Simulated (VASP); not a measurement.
# MgPd (Pm-3m) in VASP: further runs, part 2 of 2

VASP 6.6.1. The steps go on from the part before.

**4. Single point, r2SCAN**

This run uses another cell than the first one, of 16.06 Å³/atom.

POSCAR

```
MgPd
1.0
    3.1785483500      0.0000000000      0.0000000000
    0.0000000000      3.1785483500      0.0000000000
    0.0000000000      0.0000000000      3.1785483500
Mg Pd
1 1
Direct
    0.0000000000      0.0000000000      0.0000000000
    0.5000000000      0.5000000000      0.5000000000
```

INCAR.step1

```
ALGO = Normal
EDIFF = 1E-4
ENCUT = 520
GGA = PE
ISMEAR = -1
LASPH = T
LCHARG = F
LREAL = F
LWAVE = T
NBANDS = 13
NELM = 100
PREC = Accurate
SIGMA = 0.1
```

INCAR.step2

```
ALGO = Normal
EDIFF = 1E-6
ENCUT = 520
ISIF = 2
ISMEAR = -1
ISTART = 1
LASPH = T
LCHARG = F
LMIXTAU = T
LREAL = F
LWAVE = F
METAGGA = R2SCAN
NBANDS = 13
NELM = 100
PREC = Accurate
SIGMA = 0.1
```

KPOINTS

```
k-points
0
Gamma
  11 11 11
```

Potentials or basis: VASP PAW PBE potentials, release 64 (Mg, Pd).

Run with:

```
> cat potpaw_PBE.64/Mg/POTCAR potpaw_PBE.64/Pd/POTCAR > POTCAR
> cp INCAR.step1 INCAR
> mpirun -np 1 vasp_std > vasp.out
> cp INCAR.step2 INCAR
> mpirun -np 1 vasp_std > vasp.out
```

OUTCAR:

```text
EDIFF = 1E-6
   ENCUT = 520
   ISIF = 2
   ISMEAR = -1
   ISTART = 1
   LASPH = T
   LREAL = F
   METAGGA = R2SCAN
   NELM = 100
   PREC = Accurate

 ion  position               nearest neighbor table
   1  0.000  0.000  0.000-   2 2.75   2 2.75   2 2.75   2 2.75   2 2.75   2 2.75   2 2.75   2 2.75

   2  0.500  0.500  0.500-   1 2.75   1 2.75   1 2.75   1 2.75   1 2.75   1 2.75   1 2.75   1 2.75

  LATTYP: Found a simple cubic cell.
 ALAT       =     3.1785483500

  Lattice vectors:

 A1 = (   3.1785483500,   0.0000000000,   0.0000000000)
 A2 = (   0.0000000000,   3.1785483500,   0.0000000000)
 A3 = (   0.0000000000,   0.0000000000,   3.1785483500)

Analysis of symmetry for initial positions (statically):
=====================================================================
 Subroutine PRICEL returns:
 Original cell was already a primitive cell.

 Routine SETGRP: Setting up the symmetry group for a
 simple cubic supercell.

 Subroutine GETGRP returns: Found 48 space group operations
 (whereof 48 operations were pure point group operations)
 out of a pool of 48 trial point group operations.

The static configuration has the point symmetry O_h .

Analysis of symmetry for dynamics (positions and initial velocities):
=====================================================================
 Subroutine PRICEL returns:
 Original cell was already a primitive cell.

 Routine SETGRP: Setting up the symmetry group for a
 simple cubic supercell.

 Subroutine GETGRP returns: Found 48 space group operations
 (whereof 48 operations were pure point group operations)
 out of a pool of 48 trial point group operations.

The dynamic configuration has the point symmetry O_h .

 Subroutine INISYM returns: Found 48 space group operations
 (whereof 48 operations are pure point group operations),
 and found     1 'primitive' translations

----------------------------------------------------------------------------------------

                                     Primitive cell

  volume of cell :      32.1134

  direct lattice vectors                    reciprocal lattice vectors
     3.178548350  0.000000000  0.000000000     0.314609026  0.000000000  0.000000000
     0.000000000  3.178548350  0.000000000     0.000000000  0.314609026  0.000000000
     0.000000000  0.000000000  3.178548350     0.000000000  0.000000000  0.314609026

  length of vectors
     3.178548350  3.178548350  3.178548350     0.314609026  0.314609026  0.314609026

  position of ions in fractional coordinates (direct lattice)
     0.000000000  0.000000000  0.000000000
     0.500000000  0.500000000  0.500000000

  ion indices of the primitive-cell ions
   primitive index   ion index
                 1           1
                 2           2

----------------------------------------------------------------------------------------

 KPOINTS: k-points

Automatic generation of k-mesh.
 Grid dimensions read from file:
 generate k-points for:   11   11   11

 Generating k-lattice:

  Cartesian coordinates                     Fractional coordinates (reciprocal lattice)
[... 22 lines left out ...]
  0.454545  0.000000  0.000000      6.000000
[... 16 lines left out ...]
  0.181818  0.090909  0.090909     24.000000
  0.272727  0.090909  0.090909     24.000000
 [... further k-points ...]
   k-points           NKPTS =     56   k-points in BZ     NKDIM =     56   number of bands    NBANDS=     13
   number of dos      NEDOS =    301   number of ions     NIONS =      2
   total plane-waves  NPLWV =  13824
   dimension x,y,z NGX =    24 NGY =   24 NGZ =   24
   dimension x,y,z NGXF=    48 NGYF=   48 NGZF=   48
   ions per type =               1   1
   NGX,Y,Z   is equivalent  to a cutoff of  12.55, 12.55, 12.55 a.u.
   NGXF,Y,Z  is equivalent  to a cutoff of  25.11, 25.11, 25.11 a.u.
 SYSTEM =  unknown system
   PREC   = accura    normal or accurate (medium, high low for compatibility)
   ISTART =      1    job   : 0-new  1-cont  2-samecut
   ICHARG =      0    charge: 1-file 2-atom 10-const
   ISPIN  =      1    spin polarized calculation?
   LNONCOLLINEAR =      F non collinear calculations
   LSORBIT =      F    spin-orbit coupling
   LASPH  =      T    aspherical Exc in radial PAW
   ENCUT  =  520.0 eV  38.22 Ry    6.18 a.u.   5.91  5.91  5.91*2*pi/ulx,y,z
   NELM   =    100;   NELMIN=  2; NELMDL=  0     # of ELM steps
   EDIFF  = 0.1E-05   stopping-criterion for ELM
   LREAL  =      F    real-space projection
   EDIFFG = 0.1E-04   stopping-criterion for IOM
   NSW    =      0    number of steps for IOM
   IBRION =     -1    ionic relax: 0-MD 1-quasi-New 2-CG
   NFREE  =      0    steps in history (QN), initial steepest desc. (CG)
   ISIF   =      2    stress and relaxation
   ISYM   =      2    0-nonsym 1-usesym 2-fastsym
   POTIM  = 0.5000    time-step for ionic-motion
   TEBEG  =    0.0;   TEEND  =   0.0 temperature during run
   PSTRESS=    0.0 pullay stress
   NELECT =      12.0000    total number of electrons
   NUPDOWN=      -1.0000    fix difference up-down
   EMIN   =  10.00;   EMAX   =-10.00  energy-range for DOS
   EFERMI =   0.00;   METHOD = LEGACY
   ISMEAR =    -1;   SIGMA  =   0.10  broadening in eV -4-tet -1-fermi 0-gaus
   EFERMI_NEDOS =   21; number of points for ismear=-14 and -15
   IALGO  =     38    algorithm
   IMIX   =      4    mixing-type and parameters
     AMIX     =   0.40;   BMIX     =  1.00
     AMIX_MAG =   1.60;   BMIX_MAG =  1.00
  volume/ion in A,a.u.               =      16.06       108.36
  Fermi-wavevector in a.u.,A,eV,Ry     =   1.179161  2.228291 18.917820  1.390421
  Thomas-Fermi vector in A             =   2.315477
   LORBIT       =      0    0 simple, 1 ext, 2 COOP (PROOUT), +10 PAW based schemes
   METAGGA = R2SCAN    functional components
   LHFCALC =     F    Hartree Fock is set to
   AEXX    =    0.0000 exact exchange contribution
   IVDW    =     0    specifies the selected vdW correction
   LEPSILON=     F    determine dielectric tensor
   LRPA    =     F    only Hartree local field effects (RPA)
 non-spin polarized calculation
  energy-cutoff  :      520.00
  volume of cell :       32.11
 maximum number of plane-waves:       885
 NGX is ok and might be reduce to    24
   NGX = 11   NGY = 11   NGZ = 11

 number of electron      11.9999995 magnetization

 Free energy of the ion-electron system (eV)
  ---------------------------------------------------
  ext. energy  EPLUGINS =         0.00000000
  ---------------------------------------------------
  free energy    TOTEN  =       -28.56361128 eV

  energy without entropy =      -28.53351102  energy(sigma->0) =      -28.54856115

 E-fermi :   6.5708     XC(G=0): -11.9681

 val. band max:        6.5176882572   @ k =   0.4545   0.1818   0.0909
 cond. band min:       6.5831540121   @ k =   0.4545   0.2727   0.0000
 fundamental gap:      0.0654657550
 Fermi energy:         6.5708077721

 k-point     1 :       0.0000    0.0000    0.0000
  band No.  band energies     occupation
      1      -1.3751      2.00000
      2       2.3718      2.00000
      3       2.3718      2.00000
      4       4.3637      2.00000
      5       4.3637      2.00000
      6       4.3637      2.00000
      7      13.9692      0.00000
      8      13.9692      0.00000
      9      13.9692      0.00000
     10      16.6615      0.00000
     11      16.6615      0.00000
     12      21.8309      0.00000
     13      26.8479      0.00000
[... 354 lines left out ...]
  band No.  band energies     occupation
      1       0.0879      2.00000
      2       2.6851      2.00000
      3       2.8509      2.00000
      4       3.8062      2.00000
      5       3.8810      2.00000
      6       4.2807      2.00000
      7       9.1970      0.00000
      8      13.9437      0.00000
      9      14.6278      0.00000
     10      17.4873      0.00000
     11      20.8022      0.00000
     12      21.7938      0.00000
     13      22.3536      0.00000

 [... further k-points ...]

------------------------ aborting loop because EDIFF is reached ----------------------------------------

  FORCE on cell =-STRESS in cart. coord.  units (eV):
  Direction    XX          YY          ZZ          XY          YZ          ZX
  --------------------------------------------------------------------------------------
  -------------------------------------------------------------------------------------
  Total       -0.4676464     -0.4676464     -0.4676464     -0.0000000     -0.0000000      0.0000000
  in kB      -23.3314496    -23.3314496    -23.3314496     -0.0000000     -0.0000000      0.0000000
  external PRESSURE =     -23.3314496 kB  Pullay stress =       0.0000000 kB

 VOLUME and BASIS-vectors are now :
 -----------------------------------------------------------------------------
  energy-cutoff  :      520.00
  volume of cell :       32.11
      direct lattice vectors                 reciprocal lattice vectors
     3.178548350  0.000000000  0.000000000     0.314609026  0.000000000  0.000000000
     0.000000000  3.178548350  0.000000000     0.000000000  0.314609026  0.000000000
     0.000000000  0.000000000  3.178548350     0.000000000  0.000000000  0.314609026

 POSITION                                       TOTAL-FORCE (eV/Angst)
 -----------------------------------------------------------------------------------
      0.00000      0.00000      0.00000         0.000000      0.000000      0.000000
      1.58927      1.58927      1.58927         0.000000      0.000000      0.000000
 -----------------------------------------------------------------------------------
    total drift:                                0.000000     -0.000000     -0.000000

  FREE ENERGIE OF THE ION-ELECTRON SYSTEM (eV)
  ---------------------------------------------------
  free  energy   TOTEN  =       -28.5636112779 eV

  energy  without entropy=      -28.5335110209  energy(sigma->0) =      -28.54856115
```

OUTCAR.step1:

```text
EDIFF = 1E-4
   ENCUT = 520
   GGA = PE
   ISMEAR = -1
   LASPH = T
   LREAL = F
[... 604 lines left out ...]
 -----------------------------------------------------------------------------------
      0.00000      0.00000      0.00000         0.000000      0.000000      0.000000
      1.58927      1.58927      1.58927         0.000000      0.000000      0.000000
 -----------------------------------------------------------------------------------
    total drift:                                0.000000     -0.000000     -0.000000

  FREE ENERGIE OF THE ION-ELECTRON SYSTEM (eV)
  ---------------------------------------------------
  free  energy   TOTEN  =        -8.1856341392 eV

  energy  without entropy=       -8.1553177614  energy(sigma->0) =       -8.17047595
```

OSZICAR.step1:

```text
N       E                     dE             d eps       ncg     rms          rms(c)
DAV:   1     0.447673575671E+02    0.44767E+02   -0.57166E+03  1560   0.811E+02
DAV:   2    -0.741490208232E+01   -0.52182E+02   -0.48351E+02  1691   0.162E+02
DAV:   3    -0.838510141910E+01   -0.97020E+00   -0.96686E+00  1766   0.228E+01
DAV:   4    -0.838985484325E+01   -0.47534E-02   -0.47529E-02  1656   0.173E+00
DAV:   5    -0.838992709874E+01   -0.72255E-04   -0.72255E-04  1796   0.223E-01    0.415E+00
DAV:   6    -0.824574903764E+01    0.14418E+00   -0.15595E+00  1636   0.892E+00    0.131E+00
DAV:   7    -0.819962839690E+01    0.46121E-01   -0.19521E-01  1616   0.320E+00    0.902E-01
DAV:   8    -0.818572268137E+01    0.13906E-01   -0.10753E-02  1671   0.856E-01    0.810E-02
DAV:   9    -0.818563413916E+01    0.88542E-04   -0.51414E-04  1665   0.164E-01
   1 F= -.81856341E+01 E0= -.81704760E+01  d E =-.303164E-01
```

It took 1.8 min on 1 thread of Intel Xeon 8259CL, shared host; peak memory 0.16 GiB.

Results:

* Free energy: -28.5636 eV
* Pressure: -2.3 GPa
* Band gap on the k mesh: zero (bands 6 and 7 overlap by 2.93 eV)

Levels at points of the mesh, in eV from the Fermi level:
```csv
k point,band 4,band 5,band 6,band 7,band 8,band 9
"(0.00, 0.00, 0.00)",-2.21,-2.21,-2.21,7.40,7.40,7.40
```

Caveat: the PAW data sets were made with another functional, which shifts forces and pressure a little.

**5. Single point, r2SCAN**

This run uses another cell than the first one, of 16.37 Å³/atom.

POSCAR

```
MgPd
1.0
    3.1991888600      0.0000000000      0.0000000000
    0.0000000000      3.1991888600      0.0000000000
    0.0000000000      0.0000000000      3.1991888600
Mg Pd
1 1
Direct
    0.0000000000      0.0000000000      0.0000000000
    0.5000000000      0.5000000000      0.5000000000
```

INCAR.step1

```
ALGO     = Normal         # electronic algorithm
EDIFF    = 1E-4           # SCF threshold, eV
ENCUT    = 520            # plane-wave cutoff, eV
GGA      = PE             # functional
ISMEAR   = -1             # smearing method
LASPH    = True           # aspherical terms in the spheres
LCHARG   = False          # write CHGCAR
LREAL    = False          # projectors in reciprocal space
LWAVE    = True           # write WAVECAR
NBANDS   = 13             # bands
NELM     = 100            # most SCF steps
PREC     = Accurate       # precision mode
SIGMA    = 0.1            # smearing width, eV
```

INCAR.step2

```
ALGO     = Normal         # electronic algorithm
EDIFF    = 1E-6           # SCF threshold, eV
ENCUT    = 520            # plane-wave cutoff, eV
ISIF     = 2              # what is computed and relaxed
ISMEAR   = -1             # smearing method
ISTART   = 1            
LASPH    = True           # aspherical terms in the spheres
LCHARG   = False          # write CHGCAR
LMIXTAU  = True         
LREAL    = False          # projectors in reciprocal space
LWAVE    = False          # write WAVECAR
METAGGA  = R2SCAN         # meta-GGA
NBANDS   = 13             # bands
NELM     = 100            # most SCF steps
PREC     = Accurate       # precision mode
SIGMA    = 0.1            # smearing width, eV
```

KPOINTS is that of step 4.

Run with:

```
> cat potpaw_PBE.64/Mg/POTCAR potpaw_PBE.64/Pd/POTCAR > POTCAR
> cp INCAR.step1 INCAR
> mpirun -np 1 vasp_std > vasp.out
> cp INCAR.step2 INCAR
> mpirun -np 1 vasp_std > vasp.out
```

Wall time 97 s (1 thread of Intel Xeon 8259CL, shared host); peak memory 0.16 GiB.

It converged, with:

* Free energy: -28.5511 eV
* Pressure: -4.1 GPa
* Band gap on the k mesh: zero (bands 6 and 7 overlap by 2.93 eV)

Levels at points of the mesh, in eV from the Fermi level:
```tsv
k point	band 3	band 4	band 5	band 6	band 7	band 8	band 9	band 10
(0.00, 0.00, 0.00)	-4.09	-2.16	-2.16	-2.16	7.32	7.32	7.32	10.00
```

Caveat: the cell stands under tension; the PAW data sets were made with another functional, which shifts forces and pressure a little.

**6. Summary**

| cell | k mesh | gap on the mesh (eV) | pressure (GPa) |
| --- | --- | --- | --- |
| a = 3.158 Å, 2 atoms | 10 × 10 × 10 | none | -0.5 |
| a = 3.158 Å, 2 atoms | 11 × 11 × 11 | none | -0.4 |
| a = 3.179 Å, 2 atoms | 11 × 11 × 11 | none | -2.3 |
| a = 3.199 Å, 2 atoms | 11 × 11 × 11 | none | -4.1 |

Alike in all rows: task single point; level r2SCAN; potentials or basis VASP PAW PBE potentials, release 64 (Mg, Pd); no spin polarisation; cutoff (eV) 520; smearing fermi-dirac 0.1 eV.

Caveats: the PAW data sets were made with another functional, which shifts forces and pressure a little; the cell stands under tension (at least some runs).

Total energies depend on the potentials used, so only differences within one code and one set of settings carry meaning.
